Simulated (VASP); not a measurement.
# La4Mg7Au4 (a cell with a defect) in VASP: further runs

The runs below take La4Mg7Au4 (a cell with a defect) through single point, with PBE.

All numbers are computed with VASP 6.6.1; they aren't measurements. Logs are shortened: lines on timing, memory, paths and dates and some standing lists are left out, and cuts for length are marked.

## (1) The crystal as given

The cell holds a defect, 15 atoms: a = 9.022 Å, b = 5.758 Å, c = 8.081 Å, α = 90.00°, β = 90.00°, γ = 66.94°.

## (2) Single point, PBE

Contents of INCAR:

```
  PREC = Accurate
  ENCUT = 520
  EDIFF = 1E-6
  ISMEAR = 1
  SIGMA = 0.15
  LREAL = Auto
  LASPH = T
  NELM = 100
  ALGO = Fast
  ISIF = 2
  LWAVE = F
  LCHARG = F
  GGA = PE
  NBANDS = 64
```

Contents of KPOINTS:

```
Automatic mesh
0
Gamma
  2 3 2
```

Contents of POSCAR:

```
La4Mg7Au4
1.0
    9.0220180000     -0.0000004300      0.0000000000
    2.2555042500     -5.2977201100      0.0000000000
    0.0000000000      0.0000000000     -8.0809540000
Au La Mg
4 4 7
Direct
    0.4007772170      0.4297055678      0.7862053168
    0.1003378009      0.5715154621      0.2131988377
    0.8797422564      0.4640055667      0.7378512488
    0.6213734140      0.5372146270      0.2615538957
    0.0269211307      0.8878804261      0.7787500090
    0.4741931136      0.1133419251      0.2206576105
    0.5114175641      0.8641892522      0.7138235164
    0.9896986319      0.1370328291      0.2855894242
    0.1702809582      0.2924180392      0.9278747287
    0.3308339654      0.7088033682      0.0715315296
    0.2505562316      0.5006136295      0.4997028816
    0.6881640077      0.2954257061      0.9523212235
    0.8308816714      0.7210004612      0.4406722276
    0.8129500352      0.7057965640      0.0470870147
    0.6702321212      0.2802236964      0.5587347731
```

Potentials or basis: VASP PAW PBE potentials, release 64 (Au, La, Mg).

Run with:

```bash
> cat potpaw_PBE.64/Au/POTCAR potpaw_PBE.64/La/POTCAR potpaw_PBE.64/Mg/POTCAR > POTCAR
> mpirun -np 1 vasp_std > vasp.out
```

OUTCAR:

```text
PREC = Accurate
   ENCUT = 520
   EDIFF = 1E-6
   ISMEAR = 1
   LREAL = Auto
   LASPH = T
   NELM = 100
   ISIF = 2
   GGA = PE

 ion  position               nearest neighbor table
   1  0.401  0.430  0.786-  11 2.63  10 2.74   9 2.75  12 2.75  15 2.90   7 3.07   7 3.09   5 3.37

   2  0.100  0.572  0.213-  11 2.63   9 2.74  10 2.75  14 2.75  13 2.90   8 3.07   8 3.09   6 3.37

   3  0.880  0.464  0.738-  13 2.76  14 2.81   9 2.86  12 2.87  15 2.89   5 3.07   5 3.22   7 3.22

   4  0.621  0.537  0.262-  15 2.76  12 2.81  10 2.86  14 2.87  13 2.89   6 3.07   6 3.22   8 3.22

   5  0.027  0.888  0.779-   3 3.07   3 3.22  11 3.26   9 3.30  14 3.33  12 3.35   1 3.37   9 3.38
                            10 3.46  13 3.58  15 3.60
   6  0.474  0.113  0.221-   4 3.07   4 3.22  11 3.26  10 3.30  12 3.33  14 3.35   2 3.37  10 3.38
                             9 3.46  15 3.58  13 3.60
   7  0.511  0.864  0.714-   1 3.07   1 3.09   3 3.22  15 3.34  13 3.46  15 3.47   9 3.55  12 3.59
                            10 3.60
   8  0.990  0.137  0.286-   2 3.07   2 3.09   4 3.22  13 3.34  15 3.46  13 3.47  10 3.55  14 3.59
                             9 3.60
   9  0.170  0.292  0.928-   2 2.74   1 2.75   3 2.86   5 3.30  10 3.31  14 3.31   5 3.38  10 3.45
                             6 3.46   7 3.55   8 3.60
  10  0.331  0.709  0.072-   1 2.74   2 2.75   4 2.86   6 3.30   9 3.31  12 3.31   6 3.38   9 3.45
                             5 3.46   8 3.55   7 3.60
  11  0.251  0.501  0.500-   1 2.63   2 2.63   5 3.26   6 3.26  13 3.52  15 3.52
  12  0.688  0.295  0.952-   1 2.75   4 2.81   3 2.87  14 3.09  15 3.19  14 3.22  10 3.31   6 3.33
                             5 3.35   7 3.59
  13  0.831  0.721  0.441-   3 2.76   4 2.89   2 2.90  15 3.12  14 3.19   8 3.34   7 3.46   8 3.47
                            15 3.51  11 3.52   5 3.58   6 3.60
  14  0.813  0.706  0.047-   2 2.75   3 2.81   4 2.87  12 3.09  13 3.19  12 3.22   9 3.31   5 3.33
                             6 3.35   8 3.59
  15  0.670  0.280  0.559-   4 2.76   3 2.89   1 2.90  13 3.12  12 3.19   7 3.34   8 3.46   7 3.47
                            13 3.51  11 3.52   6 3.58   5 3.60

  LATTYP: Found a simple monoclinic cell.
 ALAT       =     5.7578761523
 B/A-ratio  =     1.4034608919
 C/A-ratio  =     1.4925107400
 COS(beta)  =    -0.2587625227

  Lattice vectors:

 A1 = (   2.2555042500,  -5.2977201100,   0.0000000000)
 A2 = (   0.0000000000,   0.0000000000,  -8.0809540000)
 A3 = (   6.7665137500,   5.2977196800,   0.0000000000)

Analysis of symmetry for initial positions (statically):
=====================================================================
 Subroutine PRICEL returns:
 Original cell was already a primitive cell.

 Routine SETGRP: Setting up the symmetry group for a
 simple monoclinic supercell.

 Subroutine GETGRP returns: Found  2 space group operations
 (whereof  1 operations were pure point group operations)
 out of a pool of  4 trial point group operations.

The static configuration has the point symmetry C_1 .
 The point group associated with its full space group is S_2 .

Analysis of symmetry for dynamics (positions and initial velocities):
=====================================================================
 Subroutine PRICEL returns:
 Original cell was already a primitive cell.

 Routine SETGRP: Setting up the symmetry group for a
 simple monoclinic supercell.

 Subroutine GETGRP returns: Found  2 space group operations
 (whereof  1 operations were pure point group operations)
 out of a pool of  4 trial point group operations.

The dynamic configuration has the point symmetry C_1 .
 The point group associated with its full space group is S_2 .

 Subroutine INISYM returns: Found  2 space group operations
 (whereof  1 operations are pure point group operations),
 and found     1 'primitive' translations

----------------------------------------------------------------------------------------

                                     Primitive cell

  volume of cell :     386.2383

  direct lattice vectors                    reciprocal lattice vectors
     9.022018000 -0.000000430  0.000000000     0.110839950  0.047190107  0.000000000
     2.255504250 -5.297720110  0.000000000    -0.000000009 -0.188760448  0.000000000
     0.000000000  0.000000000 -8.080954000     0.000000000  0.000000000 -0.123747765

  length of vectors
[... 56 lines left out ...]
     0.000000000  0.000000000  0.000000000

 Subroutine IBZKPT returns following result:
 ===========================================

 Found      8 irreducible k-points:

 Following reciprocal coordinates:
            Coordinates               Weight
  0.000000  0.000000  0.000000      1.000000
  0.500000 -0.000000  0.000000      1.000000
  0.000000  0.333333  0.000000      2.000000
  0.500000  0.333333  0.000000      2.000000
  0.000000  0.000000  0.500000      1.000000
  0.500000 -0.000000  0.500000      1.000000
  0.000000  0.333333  0.500000      2.000000
  0.500000  0.333333  0.500000      2.000000
   k-points           NKPTS =      8   k-points in BZ     NKDIM =      8   number of bands    NBANDS=     64
   number of dos      NEDOS =    301   number of ions     NIONS =     15
   total plane-waves  NPLWV = 201600
   dimension x,y,z NGX =    70 NGY =   48 NGZ =   60
   dimension x,y,z NGXF=   140 NGYF=   96 NGZF=  120
   ions per type =               4   4   7
   NGX,Y,Z   is equivalent  to a cutoff of  12.90, 13.86, 12.34 a.u.
   NGXF,Y,Z  is equivalent  to a cutoff of  25.80, 27.72, 24.69 a.u.
 SYSTEM =  unknown system
   PREC   = accura    normal or accurate (medium, high low for compatibility)
   ISTART =      0    job   : 0-new  1-cont  2-samecut
   ICHARG =      2    charge: 1-file 2-atom 10-const
   ISPIN  =      1    spin polarized calculation?
   LNONCOLLINEAR =      F non collinear calculations
   LSORBIT =      F    spin-orbit coupling
   LASPH  =      T    aspherical Exc in radial PAW
   ENCUT  =  520.0 eV  38.22 Ry    6.18 a.u.  16.77 10.71 15.03*2*pi/ulx,y,z
   NELM   =    100;   NELMIN=  2; NELMDL= -5     # of ELM steps
   EDIFF  = 0.1E-05   stopping-criterion for ELM
   LREAL  =      T    real-space projection
   EDIFFG = 0.1E-04   stopping-criterion for IOM
   NSW    =      0    number of steps for IOM
   IBRION =     -1    ionic relax: 0-MD 1-quasi-New 2-CG
   NFREE  =      0    steps in history (QN), initial steepest desc. (CG)
   ISIF   =      2    stress and relaxation
   ISYM   =      2    0-nonsym 1-usesym 2-fastsym
   POTIM  = 0.5000    time-step for ionic-motion
   TEBEG  =    0.0;   TEEND  =   0.0 temperature during run
   PSTRESS=    0.0 pullay stress
   NELECT =     102.0000    total number of electrons
   NUPDOWN=      -1.0000    fix difference up-down
   EMIN   =  10.00;   EMAX   =-10.00  energy-range for DOS
   EFERMI =   0.00;   METHOD = LEGACY
   ISMEAR =     1;   SIGMA  =   0.15  broadening in eV -4-tet -1-fermi 0-gaus
   EFERMI_NEDOS =   21; number of points for ismear=-14 and -15
   IALGO  =     68    algorithm
   IMIX   =      4    mixing-type and parameters
     AMIX     =   0.40;   BMIX     =  1.00
     AMIX_MAG =   1.60;   BMIX_MAG =  1.00
  volume/ion in A,a.u.               =      25.75       173.76
  Fermi-wavevector in a.u.,A,eV,Ry     =   1.050324  1.984824 15.009670  1.103180
  Thomas-Fermi vector in A             =   2.185322
   LORBIT       =      0    0 simple, 1 ext, 2 COOP (PROOUT), +10 PAW based schemes
   GGA     = PE    functional components
   LHFCALC =     F    Hartree Fock is set to
   AEXX    =    0.0000 exact exchange contribution
   IVDW    =     0    specifies the selected vdW correction
   LEPSILON=     F    determine dielectric tensor
   LRPA    =     F    only Hartree local field effects (RPA)
 non-spin polarized calculation
 RMM-DIIS sequential band-by-band and
 Methfessel and Paxton  Order N= 1 SIGMA  =   0.15
  energy-cutoff  :      520.00
  volume of cell :      386.24
 maximum number of plane-waves:     10414
 NGX is ok and might be reduce to    70
   NGX = 33   NGY = 21   NGZ = 31

 number of electron     102.0000005 magnetization

 Free energy of the ion-electron system (eV)
  ---------------------------------------------------
  ext. energy  EPLUGINS =         0.00000000
  ---------------------------------------------------
  free energy    TOTEN  =       -49.78977625 eV

  energy without entropy =      -49.79075273  energy(sigma->0) =      -49.79010174

 E-fermi :   5.7781     XC(G=0):  -9.5168

 val. band max:        5.7613066272   @ k =   0.5000  -0.0000   0.0000
 cond. band min:       5.7837352342   @ k =   0.5000   0.3333   0.0000
 fundamental gap:      0.0224286070
 Fermi energy:         5.7781436485

 k-point     1 :       0.0000    0.0000    0.0000
  band No.  band energies     occupation
      1     -27.4133      2.00000
      2     -27.4123      2.00000
      3     -27.2700      2.00000
      4     -27.2696      2.00000
      5     -11.2234      2.00000
      6     -11.2032      2.00000
[... 517 lines left out ...]
     62       7.3299     -0.00000
     63       7.3747     -0.00000
 [bands above 63 left out]

------------------------ aborting loop because EDIFF is reached ----------------------------------------

  FORCE on cell =-STRESS in cart. coord.  units (eV):
  Direction    XX          YY          ZZ          XY          YZ          ZX
  --------------------------------------------------------------------------------------
  -------------------------------------------------------------------------------------
  Total        0.8541229      3.4811633      2.2351515      0.6728574      1.7523425      1.5206510
  in kB        3.5430366     14.4404142      9.2717608      2.7911188      7.2689929      6.3079002
  external PRESSURE =       9.0850705 kB  Pullay stress =       0.0000000 kB

 VOLUME and BASIS-vectors are now :
 -----------------------------------------------------------------------------
  energy-cutoff  :      520.00
  volume of cell :      386.24
      direct lattice vectors                 reciprocal lattice vectors
     9.022018000 -0.000000430  0.000000000     0.110839950  0.047190107  0.000000000
     2.255504250 -5.297720110  0.000000000    -0.000000009 -0.188760448  0.000000000
     0.000000000  0.000000000 -8.080954000     0.000000000  0.000000000 -0.123747765

 POSITION                                       TOTAL-FORCE (eV/Angst)
 -----------------------------------------------------------------------------------
      4.58502     -2.27646     -6.35329        -0.000992     -0.004573      0.000527
      2.19430     -3.02773     -1.72285         0.000992      0.004573     -0.000527
      8.98362     -2.45817     -5.96254        -0.004066      0.005100     -0.012849
      6.81773     -2.84601     -2.11360         0.004066     -0.005100      0.012849
      2.24550     -4.70374     -6.29304        -0.008889     -0.003200      0.008077
      4.53382     -0.60045     -1.78312         0.008889      0.003200     -0.008077
      6.56320     -4.57823     -5.76838         0.014867      0.012867     -0.008044
      9.23816     -0.72596     -2.30783        -0.014867     -0.012867      0.008044
      2.19583     -1.54915     -7.49811         0.003442     -0.015821     -0.004039
      4.58350     -3.75504     -0.57804        -0.003442      0.015821      0.004039
      3.38966     -2.65211     -4.03808         0.000000      0.000000      0.000000
      6.87496     -1.56508     -7.69566        -0.000648     -0.008919     -0.000871
      9.12245     -3.81966     -3.56105        -0.001925      0.009017      0.002710
      8.92638     -3.73911     -0.38051         0.000648      0.008919      0.000871
      6.67889     -1.48455     -4.51511         0.001925     -0.009017     -0.002710
 -----------------------------------------------------------------------------------
    total drift:                               -0.016337      0.012233      0.144172

  FREE ENERGIE OF THE ION-ELECTRON SYSTEM (eV)
  ---------------------------------------------------
  free  energy   TOTEN  =       -49.7897762491 eV

  energy  without entropy=      -49.7907527310  energy(sigma->0) =      -49.79010174
```

Wall time 16 min (1 thread of AMD EPYC 9R45 (Zen 5), shared host); peak memory 0.5 GiB.

Results:

```yaml
Free_energy: -49.7898 eV
Pressure: 0.9 GPa
Largest_force: 0.021 eV/Å
Band_gap_on_the_k_mesh: none (metal or under the smearing width)
```

Forces on the atoms (eV/Å):
```
Au  -0.001 -0.005  0.001
Au   0.001  0.005 -0.001
Au  -0.004  0.005 -0.013
Au   0.004 -0.005  0.013
La  -0.009 -0.003  0.008
La   0.009  0.003 -0.008
La   0.015  0.013 -0.008
La  -0.015 -0.013  0.008
Mg   0.003 -0.016 -0.004
Mg  -0.003  0.016  0.004
Mg   0.000  0.000  0.000
Mg  -0.001 -0.009 -0.001
Mg  -0.002  0.009  0.003
Mg   0.001  0.009  0.001
Mg   0.002 -0.009 -0.003
```

Stress tensor (GPa, compression positive):
```
0.35 0.28 0.63
0.28 1.44 0.73
0.63 0.73 0.93
```

Caveat: the k mesh is coarse (spacing up to 0.40 Å⁻¹), so the values aren't converged. Spin-orbit coupling is left out, which matters for the levels of Au, La.

## (3) Single point, PBE

Contents of INCAR:

```
PREC = Accurate ; ENCUT = 520
EDIFF = 1E-6 ; ISMEAR = 1
SIGMA = 0.15 ; LREAL = Auto
LASPH = True ; NELM = 100
ALGO = Fast ; ISIF = 2
LWAVE = False ; LCHARG = False
GGA = PE ; NBANDS = 64
```

KPOINTS is that of step 2.

Contents of POSCAR:

```
La4Mg7Au4
1.0
    9.0220180000     -0.0000004300      0.0000000000
    2.2555042500     -5.2977201100      0.0000000000
    0.0000000000      0.0000000000     -8.0809540000
Au La Mg
4 4 7
Direct
    0.3982075986      0.4338439519      0.7819914579
    0.1012758868      0.5694700539      0.2181466446
    0.8787370188      0.4651056626      0.7406924974
    0.6172444060      0.5372922079      0.2632100121
    0.0289130560      0.8839073961      0.7715838996
    0.4712828480      0.1083694090      0.2229959483
    0.5134508171      0.8696017690      0.7176647708
    0.9866405639      0.1406492907      0.2822249700
    0.1701204564      0.2929403394      0.9289670502
    0.3290396546      0.7069480419      0.0686322432
    0.2824792792      0.5614575358      0.4784221021
    0.6866424645      0.2955238616      0.9527897325
    0.8316345532      0.7205568741      0.4415910547
    0.8134000192      0.7095368521      0.0488712100
    0.6732319891      0.2817245305      0.5598528342
```

Potentials or basis: VASP PAW PBE potentials, release 64 (Au, La, Mg).

Run with:

```bash
> cat potpaw_PBE.64/Au/POTCAR potpaw_PBE.64/La/POTCAR potpaw_PBE.64/Mg/POTCAR > POTCAR
> mpirun -np 1 vasp_std > vasp.out
```

OUTCAR:

```text
PREC = Accurate
   ENCUT = 520
   EDIFF = 1E-6
   ISMEAR = 1
   LREAL = Auto
   LASPH = True
   NELM = 100
   ISIF = 2
   GGA = PE

 ion  position               nearest neighbor table
   1  0.398  0.434  0.782-  11 2.65  10 2.73   9 2.76  12 2.77  15 2.91   7 3.04   7 3.11   5 3.33

   2  0.101  0.569  0.218-  11 2.65  10 2.75   9 2.76  14 2.76  13 2.88   8 3.07   8 3.08   6 3.35

   3  0.879  0.465  0.741-  13 2.77  14 2.81   9 2.86  12 2.87  15 2.87   5 3.09   5 3.21   7 3.21
[... 771 lines left out ...]
  energy-cutoff  :      520.00
  volume of cell :      386.24
      direct lattice vectors                 reciprocal lattice vectors
     9.022018000 -0.000000430  0.000000000     0.110839950  0.047190107  0.000000000
     2.255504250 -5.297720110  0.000000000    -0.000000009 -0.188760448  0.000000000
     0.000000000  0.000000000 -8.080954000     0.000000000  0.000000000 -0.123747765

 POSITION                                       TOTAL-FORCE (eV/Angst)
 -----------------------------------------------------------------------------------
      4.57117     -2.29838     -6.31924        -0.016727     -0.002089      0.036385
      2.19816     -3.01689     -1.76283        -0.011977      0.023503     -0.047403
      8.97703     -2.46400     -5.98550        -0.020769      0.022201     -0.022706
      6.78065     -2.84642     -2.12699        -0.031167      0.003455     -0.005712
      2.25451     -4.68269     -6.23513        -0.027437      0.037073      0.014661
      4.49635     -0.57411     -1.80202        -0.019424      0.040578     -0.006994
      6.59375     -4.60691     -5.79942         0.009142      0.000059     -0.049516
      9.21872     -0.74512     -2.28065        -0.027752     -0.011967      0.027236
      2.19556     -1.55192     -7.50694        -0.015634     -0.012504     -0.014549
      4.56313     -3.74521     -0.55461        -0.031945      0.044730      0.017310
      3.81490     -2.97444     -3.86611         0.232921     -0.182615      0.092540
      6.86146     -1.56560     -7.69945        -0.025132     -0.007988     -0.006164
      9.12824     -3.81731     -3.56848        -0.010918      0.017164      0.001844
      8.93887     -3.75893     -0.39493        -0.005031      0.023900     -0.014306
      6.70934     -1.49250     -4.52414         0.001852      0.004499     -0.022628
 -----------------------------------------------------------------------------------
    total drift:                               -0.000888     -0.000226      0.004861

  FREE ENERGIE OF THE ION-ELECTRON SYSTEM (eV)
  ---------------------------------------------------
  free  energy   TOTEN  =       -49.8922638742 eV

  energy  without entropy=      -49.8930097502  energy(sigma->0) =      -49.89251250
```

Wall time 16 min (1 thread of AMD EPYC 9R45 (Zen 5), shared host); peak memory 0.51 GiB.

Results:

* Free energy: -49.8923 eV
* Pressure: 0.8 GPa
* Largest force: 0.310 eV/Å
* Band gap on the k mesh: none (metal or under the smearing width)

Forces on the atoms (eV/Å):
```
Au  -0.017 -0.002  0.036
Au  -0.012  0.024 -0.047
Au  -0.021  0.022 -0.023
Au  -0.031  0.003 -0.006
La  -0.027  0.037  0.015
La  -0.019  0.041 -0.007
La   0.009  0.000 -0.050
La  -0.028 -0.012  0.027
Mg  -0.016 -0.013 -0.015
Mg  -0.032  0.045  0.017
Mg   0.233 -0.183  0.093
Mg  -0.025 -0.008 -0.006
Mg  -0.011  0.017  0.002
Mg  -0.005  0.024 -0.014
Mg   0.002  0.004 -0.023
```

Levels at points of the mesh, in eV from the Fermi level:
```tsv
k point	band 49	band 50	band 51	band 52	band 53	band 54
(0.00, 0.00, 0.00)	-0.54	-0.21	-0.19	-0.06	0.36	0.44
(0.50, 0.00, 0.00)	-0.49	-0.45	-0.25	0.00	0.01	0.26
(0.00, 0.00, 0.50)	-0.49	-0.36	-0.17	-0.02	0.10	0.24
(0.50, 0.00, 0.50)	-0.42	-0.31	-0.25	0.09	0.20	0.31
```

Caveat: the k mesh is coarse (spacing up to 0.40 Å⁻¹), so the values aren't converged.

(Part 1 of 2 ends here.)
